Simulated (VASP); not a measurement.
# SrCuSi (P-6m2) in VASP: notebook

Runs on SrCuSi. Level: PBEsol. Tasks: single point.

All numbers are computed with VASP 6.6.1; they aren't measurements. Logs are shortened: lines on timing, memory, paths and dates and some standing lists are left out, and cuts for length are marked.

### Step 1. The cell of the first run

It takes space group P-6m2 (No. 187, hexagonal). The conventional cell has a = 3.932 Å, b = 3.932 Å, c = 4.709 Å, α = 90.00°, β = 90.00°, γ = 120.00°. Sr (site symmetry -6m2) has 6 Si at 3.27 Å and 6 Cu at 3.27 Å and 6 Sr at 3.93 Å within 4.3 Å. Within 3.0 Å of Si (site symmetry -6m2) lie 3 Cu at 2.27 Å. Within 3.0 Å of Cu (site symmetry -6m2) lie 3 Si at 2.27 Å.

### Step 2. Single point, PBEsol (biaxial strain in the a-b plane: -3.0 %, then relaxed in part)

File INCAR:

```
ALGO = Fast
EDIFF = 1E-6
ENCUT = 520
GGA = PS
ISIF = 2
ISMEAR = 0
LASPH = T
LCHARG = F
LREAL = F
LWAVE = F
NBANDS = 20
NELM = 100
PREC = Accurate
SIGMA = 0.1
```

File KPOINTS:

```
k-points
0
Gamma
  12 12 10
```

File POSCAR:

```
SrCuSi
1.0
    3.9319209230      0.0000000000      0.0000000000
   -1.9659604615      3.4051434050      0.0000000000
    0.0000000000      0.0000000000      4.7092930289
Sr Si Cu
1 1 1
Direct
    0.0000000000      0.0000000000      0.0000000000
    0.6666666667      0.3333333333      0.5000000000
    0.3333333333      0.6666666667      0.5000000000
```

Potentials or basis: VASP PAW PBE potentials, release 64 (Sr_sv, Si, Cu).

Command:

```sh
$ cat potpaw_PBE.64/Sr_sv/POTCAR potpaw_PBE.64/Si/POTCAR potpaw_PBE.64/Cu/POTCAR > POTCAR
$ mpirun -np 1 vasp_std > vasp.out
```

OUTCAR:

```text
EDIFF = 1E-6
   ENCUT = 520
   GGA = PS
   ISIF = 2
   ISMEAR = 0
   LASPH = T
   LREAL = F
   NELM = 100
   PREC = Accurate

 ion  position               nearest neighbor table
   1  0.000  0.000  0.000-   2 3.27   3 3.27   2 3.27   3 3.27   2 3.27   2 3.27   3 3.27   3 3.27
                             2 3.27   2 3.27   3 3.27   3 3.27
   2  0.667  0.333  0.500-   3 2.27   3 2.27   3 2.27   1 3.27   1 3.27   1 3.27   1 3.27   1 3.27
                             1 3.27
   3  0.333  0.667  0.500-   2 2.27   2 2.27   2 2.27   1 3.27   1 3.27   1 3.27   1 3.27   1 3.27
                             1 3.27

  LATTYP: Found a hexagonal cell.
 ALAT       =     3.9319209230
 C/A-ratio  =     1.1977079705

  Lattice vectors:

 A1 = (   3.9319209230,   0.0000000000,   0.0000000000)
 A2 = (  -1.9659604615,   3.4051434050,   0.0000000000)
 A3 = (   0.0000000000,   0.0000000000,   4.7092930289)

Analysis of symmetry for initial positions (statically):
=====================================================================
 Subroutine PRICEL returns:
 Original cell was already a primitive cell.

 Routine SETGRP: Setting up the symmetry group for a
 hexagonal supercell.

 Subroutine GETGRP returns: Found 12 space group operations
 (whereof 12 operations were pure point group operations)
 out of a pool of 24 trial point group operations.

The static configuration has the point symmetry D_3h.

Analysis of symmetry for dynamics (positions and initial velocities):
=====================================================================
 Subroutine PRICEL returns:
 Original cell was already a primitive cell.

 Routine SETGRP: Setting up the symmetry group for a
 hexagonal supercell.

 Subroutine GETGRP returns: Found 12 space group operations
 (whereof 12 operations were pure point group operations)
 out of a pool of 24 trial point group operations.

The dynamic configuration has the point symmetry D_3h.

 Subroutine INISYM returns: Found 12 space group operations
 (whereof 12 operations are pure point group operations),
 and found     1 'primitive' translations

----------------------------------------------------------------------------------------

                                     Primitive cell

  volume of cell :      63.0516

  direct lattice vectors                    reciprocal lattice vectors
     3.931920923  0.000000000  0.000000000     0.254328614  0.146836694  0.000000000
    -1.965960461  3.405143405  0.000000000     0.000000000  0.293673388  0.000000000
     0.000000000  0.000000000  4.709293029     0.000000000  0.000000000  0.212346098

  length of vectors
     3.931920923  3.931920923  4.709293029     0.293673388  0.293673388  0.212346098

  position of ions in fractional coordinates (direct lattice)
     0.000000000  0.000000000  0.000000000
     0.666666667  0.333333333  0.500000000
     0.333333333  0.666666667  0.500000000

  ion indices of the primitive-cell ions
   primitive index   ion index
                 1           1
                 2           2
                 3           3

----------------------------------------------------------------------------------------

 KPOINTS: k-points

Automatic generation of k-mesh.
 Grid dimensions read from file:
 generate k-points for:   12   12   10

 Generating k-lattice:

  Cartesian coordinates                     Fractional coordinates (reciprocal lattice)
     0.021194051  0.012236391  0.000000000     0.083333333 -0.000000000  0.000000000
     0.000000000  0.024472782  0.000000000     0.000000000  0.083333333  0.000000000
     0.000000000  0.000000000  0.021234610     0.000000000  0.000000000  0.100000000

  Length of vectors
     0.024472782  0.024472782  0.021234610

  Shift w.r.t. Gamma in fractional coordinates (k-lattice)
     0.000000000  0.000000000  0.000000000

 Subroutine IBZKPT returns following result:
 ===========================================

 Found    114 irreducible k-points:

 Following reciprocal coordinates:
            Coordinates               Weight
  0.000000  0.000000  0.000000      1.000000
  0.083333 -0.000000  0.000000      6.000000
  0.166667  0.000000  0.000000      6.000000
  0.250000  0.000000  0.000000      6.000000
  0.333333  0.000000  0.000000      6.000000
  0.416667 -0.000000  0.000000      6.000000
[... 16 lines left out ...]
  0.250000  0.000000  0.100000     12.000000
  0.333333  0.000000  0.100000     12.000000
 [... further k-points ...]
   k-points           NKPTS =    114   k-points in BZ     NKDIM =    114   number of bands    NBANDS=     20
   number of dos      NEDOS =    301   number of ions     NIONS =      3
   total plane-waves  NPLWV =  32400
   dimension x,y,z NGX =    30 NGY =   30 NGZ =   36
   dimension x,y,z NGXF=    60 NGYF=   60 NGZF=   72
   ions per type =               1   1   1
   NGX,Y,Z   is equivalent  to a cutoff of  12.68, 12.68, 12.71 a.u.
   NGXF,Y,Z  is equivalent  to a cutoff of  25.37, 25.37, 25.42 a.u.
 SYSTEM =  unknown system
   PREC   = accura    normal or accurate (medium, high low for compatibility)
   ISTART =      0    job   : 0-new  1-cont  2-samecut
   ICHARG =      2    charge: 1-file 2-atom 10-const
   ISPIN  =      1    spin polarized calculation?
   LNONCOLLINEAR =      F non collinear calculations
   LSORBIT =      F    spin-orbit coupling
   LASPH  =      T    aspherical Exc in radial PAW
   ENCUT  =  520.0 eV  38.22 Ry    6.18 a.u.   7.31  7.31  8.76*2*pi/ulx,y,z
   NELM   =    100;   NELMIN=  2; NELMDL= -5     # of ELM steps
   EDIFF  = 0.1E-05   stopping-criterion for ELM
   LREAL  =      F    real-space projection
   EDIFFG = 0.1E-04   stopping-criterion for IOM
   NSW    =      0    number of steps for IOM
   IBRION =     -1    ionic relax: 0-MD 1-quasi-New 2-CG
   NFREE  =      0    steps in history (QN), initial steepest desc. (CG)
   ISIF   =      2    stress and relaxation
   ISYM   =      2    0-nonsym 1-usesym 2-fastsym
   POTIM  = 0.5000    time-step for ionic-motion
   TEBEG  =    0.0;   TEEND  =   0.0 temperature during run
   PSTRESS=    0.0 pullay stress
   NELECT =      25.0000    total number of electrons
   NUPDOWN=      -1.0000    fix difference up-down
   EMIN   =  10.00;   EMAX   =-10.00  energy-range for DOS
   EFERMI =   0.00;   METHOD = LEGACY
   ISMEAR =     0;   SIGMA  =   0.10  broadening in eV -4-tet -1-fermi 0-gaus
   EFERMI_NEDOS =   21; number of points for ismear=-14 and -15
   IALGO  =     68    algorithm
   IMIX   =      4    mixing-type and parameters
     AMIX     =   0.40;   BMIX     =  1.00
     AMIX_MAG =   1.60;   BMIX_MAG =  1.00
  volume/ion in A,a.u.               =      21.02       141.83
  Fermi-wavevector in a.u.,A,eV,Ry     =   1.202697  2.272768 19.680554  1.446480
  Thomas-Fermi vector in A             =   2.338471
   LORBIT       =      0    0 simple, 1 ext, 2 COOP (PROOUT), +10 PAW based schemes
   GGA     = PS    functional components
   LHFCALC =     F    Hartree Fock is set to
   AEXX    =    0.0000 exact exchange contribution
   IVDW    =     0    specifies the selected vdW correction
   LEPSILON=     F    determine dielectric tensor
   LRPA    =     F    only Hartree local field effects (RPA)
 non-spin polarized calculation
 RMM-DIIS sequential band-by-band and
 Gauss-broadening in eV      SIGMA  =   0.10
  energy-cutoff  :      520.00
  volume of cell :       63.05
 maximum number of plane-waves:      1728
 NGX is ok and might be reduce to    30
   NGX = 15   NGY = 15   NGZ = 17

 number of electron      24.9999997 magnetization

 Free energy of the ion-electron system (eV)
  ---------------------------------------------------
  ext. energy  EPLUGINS =         0.00000000
  ---------------------------------------------------
  free energy    TOTEN  =       -12.86243894 eV

  energy without entropy =      -12.85542654  energy(sigma->0) =      -12.85893274

 E-fermi :   4.6232     XC(G=0): -10.1302

 val. band max:        4.6088633130   @ k =   0.1667   0.0000   0.2000
 cond. band min:       4.6266257816   @ k =   0.2500   0.0833   0.3000
 fundamental gap:      0.0177624686
 Fermi energy:         4.6232425358

 k-point     1 :       0.0000    0.0000    0.0000
  band No.  band energies     occupation
      1     -30.1106      2.00000
      2     -12.1648      2.00000
      3     -12.0742      2.00000
      4     -12.0742      2.00000
      5      -4.4792      2.00000
      6       0.5967      2.00000
[... 12 lines left out ...]
     19      10.0301      0.00000
     20      10.7827      0.00000

 k-point     2 :       0.0833   -0.0000    0.0000
  band No.  band energies     occupation
      1     -30.1084      2.00000
      2     -12.1598      2.00000
      3     -12.1039      2.00000
      4     -12.0804      2.00000
      5      -4.3895      2.00000
      6       0.5693      2.00000
[... 12 lines left out ...]
     19       9.9942      0.00000
     20      11.0013      0.00000

 k-point     3 :       0.1667    0.0000    0.0000
  band No.  band energies     occupation
      1     -30.1025      2.00000
      2     -12.1834      2.00000
      3     -12.1461      2.00000
      4     -12.0972      2.00000
      5      -4.1292      2.00000
      6       0.4915      2.00000
[... 12 lines left out ...]
     19       9.9862      0.00000
     20      11.4038      0.00000

 k-point     4 :       0.2500    0.0000    0.0000
  band No.  band energies     occupation
      1     -30.0945      2.00000
      2     -12.2887      2.00000
      3     -12.1272      2.00000
      4     -12.1201      2.00000
      5      -3.7257      2.00000
      6       0.3738      2.00000
[... 12 lines left out ...]
     19      10.0167      0.00000
     20      12.4601      0.00000

 k-point     5 :       0.3333    0.0000    0.0000
  band No.  band energies     occupation
      1     -30.0865      2.00000
      2     -12.3905      2.00000
      3     -12.1427      2.00000
      4     -12.1082      2.00000
      5      -3.2319      2.00000
      6       0.2239      2.00000
[... 12 lines left out ...]
     19      10.5267      0.00000
     20      13.0368      0.00000
[... 353 lines left out ...]
      6       0.5675      2.00000
[... 12 lines left out ...]
     19      10.3012      0.00000
     20      10.8915      0.00000

 k-point    22 :       0.1667    0.0000    0.1000
  band No.  band energies     occupation
      1     -30.1024      2.00000
      2     -12.1834      2.00000
      3     -12.1556      2.00000
      4     -12.0968      2.00000
      5      -4.0788      2.00000
      6       0.4932      2.00000
[... 12 lines left out ...]
     19      10.3490      0.00000
     20      11.2283      0.00000

 k-point    23 :       0.2500    0.0000    0.1000
  band No.  band energies     occupation
      1     -30.0943      2.00000
      2     -12.2874      2.00000
      3     -12.1362      2.00000
      4     -12.1196      2.00000
      5      -3.6886      2.00000
      6       0.3817      2.00000
[... 12 lines left out ...]
     19      10.4515      0.00000
     20      11.9662      0.00000

 k-point    24 :       0.3333    0.0000    0.1000
  band No.  band energies     occupation
      1     -30.0863      2.00000
      2     -12.3886      2.00000
      3     -12.1422      2.00000
      4     -12.1160      2.00000
      5      -3.2124      2.00000
      6       0.2412      2.00000
[... 12 lines left out ...]
     19      10.6455      0.00000
     20      12.4401      0.00000

 [... further k-points ...]
[... 5 lines left out ...]
  --------------------------------------------------------------------------------------
  -------------------------------------------------------------------------------------
  Total        2.3170358      2.3170358      0.0865287     -0.0000000      0.0000000      0.0000000
  in kB       58.8772382     58.8772382      2.1987439     -0.0000000      0.0000000      0.0000000
  external PRESSURE =      39.9844068 kB  Pullay stress =       0.0000000 kB

 VOLUME and BASIS-vectors are now :
 -----------------------------------------------------------------------------
  energy-cutoff  :      520.00
  volume of cell :       63.05
      direct lattice vectors                 reciprocal lattice vectors
     3.931920923  0.000000000  0.000000000     0.254328614  0.146836694  0.000000000
    -1.965960461  3.405143405  0.000000000     0.000000000  0.293673388  0.000000000
     0.000000000  0.000000000  4.709293029     0.000000000  0.000000000  0.212346098

 POSITION                                       TOTAL-FORCE (eV/Angst)
 -----------------------------------------------------------------------------------
      0.00000      0.00000      0.00000         0.000000     -0.000000      0.000000
      1.96596      1.13505      2.35465         0.000000      0.000000      0.000000
     -0.00000      2.27010      2.35465        -0.000000     -0.000000      0.000000
 -----------------------------------------------------------------------------------
    total drift:                                0.000002     -0.000001     -0.000000

  FREE ENERGIE OF THE ION-ELECTRON SYSTEM (eV)
  ---------------------------------------------------
  free  energy   TOTEN  =       -12.8624389409 eV

  energy  without entropy=      -12.8554265419  energy(sigma->0) =      -12.85893274
```

It took 2 min on 1 thread of Intel Xeon 6975P-C (Granite Rapids), shared host; peak memory 0.3 GiB.

What came out:

```
Free energy            : -12.8624 eV
Pressure               : 4.0 GPa
Band gap on the k mesh : zero (an odd number of electrons rules out a gap without spin polarisation)
```

Levels at points of the mesh, in eV from the Fermi level:
| k point | band 10 | band 11 | band 12 | band 13 | band 14 | band 15 | band 16 | band 17 |
| --- | --- | --- | --- | --- | --- | --- | --- | --- |
| (0.00, 0.00, 0.00) | -3.16 | -0.84 | 0.62 | 1.48 | 1.48 | 4.07 | 5.34 | 5.34 |
| (0.50, 0.00, 0.00) | -3.25 | -3.11 | -0.43 | 0.08 | 1.10 | 3.46 | 4.48 | 4.56 |
| (0.00, 0.00, 0.50) | -3.18 | -3.02 | 2.44 | 2.44 | 3.35 | 3.56 | 3.56 | 3.65 |
| (0.50, 0.00, 0.50) | -3.19 | -2.97 | -0.58 | -0.57 | 0.18 | 4.13 | 4.69 | 6.16 |

Caveat: the cell differs from its parent crystal (biaxial strain in the a-b plane: -3.0 %, then relaxed in part); the stress differs along the axes, from 0 to 6 GPa; the PAW data sets were made with another functional, which shifts forces and pressure a little.

[end of part 1 of 2]

The gap in the log of VASP goes by the Fermi energy; the results here count the filled bands.